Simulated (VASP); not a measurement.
# CaMg (P-6m2) in VASP: a series of runs, part 2 of 2

VASP 6.6.1. The steps go on from the part before.

**3. Single point, PBEsol**

This run uses another cell than the first one, of 34.72 Å³/atom, 1.029 times its volume.

Contents of INCAR:

```
SYSTEM = CaMg
PREC = Accurate ; ENCUT = 520
EDIFF = 1E-7 ; ISMEAR = 1
SIGMA = 0.1 ; LREAL = .False.
LASPH = .True. ; NELM = 80
ALGO = Normal ; ISIF = 2
LWAVE = .False. ; LCHARG = .True.
GGA = PS ; LELF = .True.
LVHAR = .True. ; NBANDS = 13
```

Contents of KPOINTS:

```
regular mesh
0
Gamma
  9 9 5
  0 0 0
```

Contents of POSCAR:

```
CaMg
1.0
    3.7400611666      0.0000000000      0.0000000000
   -1.8700300735      3.2389877392      0.0000000000
    0.0000000000      0.0000000000      5.7325671323
Ca Mg
1 1
Direct
    0.0000000000      0.0000000000      0.5000000000
    0.6666666667      0.3333333333      0.0000000000
```

Potentials or basis: VASP PAW PBE potentials, release 64 (Ca_sv, Mg).

Launch:

```
> cat potpaw_PBE.64/Ca_sv/POTCAR potpaw_PBE.64/Mg/POTCAR > POTCAR
> mpirun -np 1 vasp_std > vasp.out
```

OUTCAR:

```text
SYSTEM = CaMg
   PREC = Accurate
   ENCUT = 520
   EDIFF = 1E-7
   ISMEAR = 1
   LREAL = .False.
   LASPH = .True.
   NELM = 80
   ISIF = 2
   GGA = PS

 ion  position               nearest neighbor table
   1  0.000  0.000  0.500-
   2  0.667  0.333  0.000-

  LATTYP: Found a hexagonal cell.
 ALAT       =     3.7400611666
 C/A-ratio  =     1.5327468929

  Lattice vectors:

 A1 = (   3.7400611666,   0.0000000000,   0.0000000000)
 A2 = (  -1.8700300735,   3.2389877392,   0.0000000000)
 A3 = (   0.0000000000,   0.0000000000,   5.7325671323)

Analysis of symmetry for initial positions (statically):
=====================================================================
 Subroutine PRICEL returns:
 Original cell was already a primitive cell.

 Routine SETGRP: Setting up the symmetry group for a
 hexagonal supercell.

 Subroutine GETGRP returns: Found 12 space group operations
 (whereof 12 operations were pure point group operations)
 out of a pool of 24 trial point group operations.

The static configuration has the point symmetry D_3h.

Analysis of symmetry for dynamics (positions and initial velocities):
=====================================================================
 Subroutine PRICEL returns:
 Original cell was already a primitive cell.

 Routine SETGRP: Setting up the symmetry group for a
 hexagonal supercell.

 Subroutine GETGRP returns: Found 12 space group operations
 (whereof 12 operations were pure point group operations)
 out of a pool of 24 trial point group operations.

The dynamic configuration has the point symmetry D_3h.

 Subroutine INISYM returns: Found 12 space group operations
 (whereof 12 operations are pure point group operations),
 and found     1 'primitive' translations

----------------------------------------------------------------------------------------

                                     Primitive cell

  volume of cell :      69.4444

  direct lattice vectors                    reciprocal lattice vectors
     3.740061167  0.000000000  0.000000000     0.267375306  0.154369175  0.000000000
    -1.870030073  3.238987739  0.000000000     0.000000000  0.308738433  0.000000000
     0.000000000  0.000000000  5.732567132     0.000000000  0.000000000  0.174441917

  length of vectors
     3.740061167  3.740060701  5.732567132     0.308738395  0.308738433  0.174441917

  position of ions in fractional coordinates (direct lattice)
     0.000000000  0.000000000  0.500000000
     0.666666667  0.333333333  0.000000000

  ion indices of the primitive-cell ions
   primitive index   ion index
                 1           1
                 2           2

----------------------------------------------------------------------------------------

 KPOINTS: regular mesh

Automatic generation of k-mesh.
 Grid dimensions read from file:
 generate k-points for:    9    9    5

 Generating k-lattice:

  Cartesian coordinates                     Fractional coordinates (reciprocal lattice)
     0.029708367  0.017152131  0.000000000     0.111111111 -0.000000000  0.000000000
     0.000000000  0.034304270  0.000000000     0.000000000  0.111111111  0.000000000
     0.000000000  0.000000000  0.034888383     0.000000000  0.000000000  0.200000000

  Length of vectors
     0.034304266  0.034304270  0.034888383

  Shift w.r.t. Gamma in fractional coordinates (k-lattice)
     0.000000000  0.000000000  0.000000000

 Subroutine IBZKPT returns following result:
 ===========================================

 Found     36 irreducible k-points:

 Following reciprocal coordinates:
            Coordinates               Weight
  0.000000  0.000000  0.000000      1.000000
  0.111111  0.000000  0.000000      6.000000
  0.222222  0.000000  0.000000      6.000000
  0.333333  0.000000  0.000000      6.000000
  0.444444  0.000000  0.000000      6.000000
  0.111111  0.111111  0.000000      6.000000
[... 16 lines left out ...]
  0.333333  0.222222  0.200000     24.000000
  0.333333  0.333333  0.200000      4.000000
 [... further k-points ...]
   k-points           NKPTS =     36   k-points in BZ     NKDIM =     36   number of bands    NBANDS=     13
   number of dos      NEDOS =    301   number of ions     NIONS =      2
   total plane-waves  NPLWV =  37632
   dimension x,y,z NGX =    28 NGY =   28 NGZ =   48
   dimension x,y,z NGXF=    56 NGYF=   56 NGZF=   96
   ions per type =               1   1
   NGX,Y,Z   is equivalent  to a cutoff of  12.45, 12.45, 13.92 a.u.
   NGXF,Y,Z  is equivalent  to a cutoff of  24.89, 24.89, 27.84 a.u.
 SYSTEM =  CaMg
   PREC   = accura    normal or accurate (medium, high low for compatibility)
   ISTART =      0    job   : 0-new  1-cont  2-samecut
   ICHARG =      2    charge: 1-file 2-atom 10-const
   ISPIN  =      1    spin polarized calculation?
   LNONCOLLINEAR =      F non collinear calculations
   LSORBIT =      F    spin-orbit coupling
   LASPH  =      T    aspherical Exc in radial PAW
   ENCUT  =  520.0 eV  38.22 Ry    6.18 a.u.   6.95  6.95 10.66*2*pi/ulx,y,z
   NELM   =     80;   NELMIN=  2; NELMDL= -5     # of ELM steps
   EDIFF  = 0.1E-06   stopping-criterion for ELM
   LREAL  =      F    real-space projection
   EDIFFG = 0.1E-05   stopping-criterion for IOM
   NSW    =      0    number of steps for IOM
   IBRION =     -1    ionic relax: 0-MD 1-quasi-New 2-CG
   NFREE  =      0    steps in history (QN), initial steepest desc. (CG)
   ISIF   =      2    stress and relaxation
   ISYM   =      2    0-nonsym 1-usesym 2-fastsym
   POTIM  = 0.5000    time-step for ionic-motion
   TEBEG  =    0.0;   TEEND  =   0.0 temperature during run
   PSTRESS=    0.0 pullay stress
   NELECT =      12.0000    total number of electrons
   NUPDOWN=      -1.0000    fix difference up-down
   EMIN   =  10.00;   EMAX   =-10.00  energy-range for DOS
   EFERMI =   0.00;   METHOD = LEGACY
   ISMEAR =     1;   SIGMA  =   0.10  broadening in eV -4-tet -1-fermi 0-gaus
   EFERMI_NEDOS =   21; number of points for ismear=-14 and -15
   IALGO  =     38    algorithm
   IMIX   =      4    mixing-type and parameters
     AMIX     =   0.40;   BMIX     =  1.00
     AMIX_MAG =   1.60;   BMIX_MAG =  1.00
  volume/ion in A,a.u.               =      34.72       234.32
  Fermi-wavevector in a.u.,A,eV,Ry     =   0.911849  1.723144 11.312814  0.831468
  Thomas-Fermi vector in A             =   2.036176
   LORBIT       =      0    0 simple, 1 ext, 2 COOP (PROOUT), +10 PAW based schemes
   GGA     = PS    functional components
   LHFCALC =     F    Hartree Fock is set to
   AEXX    =    0.0000 exact exchange contribution
   IVDW    =     0    specifies the selected vdW correction
   LEPSILON=     F    determine dielectric tensor
   LRPA    =     F    only Hartree local field effects (RPA)
 non-spin polarized calculation
 Methfessel and Paxton  Order N= 1 SIGMA  =   0.10
  energy-cutoff  :      520.00
  volume of cell :       69.44
 maximum number of plane-waves:      1882
 NGX is ok and might be reduce to    28
   NGX = 13   NGY = 13   NGZ = 21

 number of electron      12.0000001 magnetization

 Free energy of the ion-electron system (eV)
  ---------------------------------------------------
  ext. energy  EPLUGINS =         0.00000000
  ---------------------------------------------------
  free energy    TOTEN  =        -3.70286010 eV

  energy without entropy =       -3.70355833  energy(sigma->0) =       -3.70309284

 E-fermi :   1.7256     XC(G=0):  -7.8917

 val. band max:        1.6965526534   @ k =   0.3333   0.3333   0.2000
 cond. band min:       1.7404611421   @ k =   0.4444   0.1111   0.4000
 fundamental gap:      0.0439084886
 Fermi energy:         1.7256286764

 k-point     1 :       0.0000    0.0000    0.0000
  band No.  band energies     occupation
      1     -39.8508      2.00000
      2     -20.9248      2.00000
      3     -20.8462      2.00000
      4     -20.8461      2.00000
      5      -3.2098      2.00000
      6       1.0098      2.00000
      7       1.4326      2.00027
      8       4.3406      0.00000
      9       4.3406      0.00000
     10       5.5260      0.00000
     11       5.5260      0.00000
     12       6.1526      0.00000
     13      10.3583      0.00000
[... 353 lines left out ...]
 k-point    24 :       0.3333    0.3333    0.2000
  band No.  band energies     occupation
      1     -39.8317      2.00000
      2     -20.9658      2.00000
      3     -20.9646      2.00000
      4     -20.8968      2.00000
      5       1.0108      2.00000
      6       1.5370      2.02269
      7       1.6966      1.46982
      8       2.5117     -0.00000
      9       3.0039     -0.00000
     10       5.0668      0.00000
     11       5.2001      0.00000
     12       5.3952      0.00000
     13       6.4285      0.00000

 [... further k-points ...]
[... 5 lines left out ...]
  --------------------------------------------------------------------------------------
  -------------------------------------------------------------------------------------
  Total       -0.6746695     -0.6746694     -0.9399096     -0.0000001     -0.0000000      0.0000000
  in kB      -15.5655515    -15.5655492    -21.6850041     -0.0000024     -0.0000000      0.0000000
  external PRESSURE =     -17.6053683 kB  Pullay stress =       0.0000000 kB

 VOLUME and BASIS-vectors are now :
 -----------------------------------------------------------------------------
  energy-cutoff  :      520.00
  volume of cell :       69.44
      direct lattice vectors                 reciprocal lattice vectors
     3.740061167  0.000000000  0.000000000     0.267375306  0.154369175  0.000000000
    -1.870030073  3.238987739  0.000000000     0.000000000  0.308738433  0.000000000
     0.000000000  0.000000000  5.732567132     0.000000000  0.000000000  0.174441917

 POSITION                                       TOTAL-FORCE (eV/Angst)
 -----------------------------------------------------------------------------------
      0.00000      0.00000      2.86628         0.000000     -0.000000      0.000000
      1.87003      1.07966      0.00000        -0.000000      0.000000      0.000000
 -----------------------------------------------------------------------------------
    total drift:                               -0.000000     -0.000000      0.000000

  FREE ENERGIE OF THE ION-ELECTRON SYSTEM (eV)
  ---------------------------------------------------
  free  energy   TOTEN  =        -3.7028600997 eV

  energy  without entropy=       -3.7035583331  energy(sigma->0) =       -3.70309284
```

Wall time 30 s (1 thread of Intel Xeon Platinum 8375C at 2.90GHz (Ice Lake), shared host); peak memory 0.19 GiB.

What came out:

| Item | Value |
| --- | --- |
| Free energy | -3.7029 eV |
| Pressure | -1.8 GPa |
| Band gap on the k mesh | zero (band 6 reaches 2.17 eV, above the bottom of band 7 at 1.43 eV) |

Stress tensor (GPa, compression positive):
```
-1.56  0.00  0.00
 0.00 -1.56  0.00
 0.00  0.00 -2.17
```

Caveat: the PAW data sets were made with another functional, which shifts forces and pressure a little.
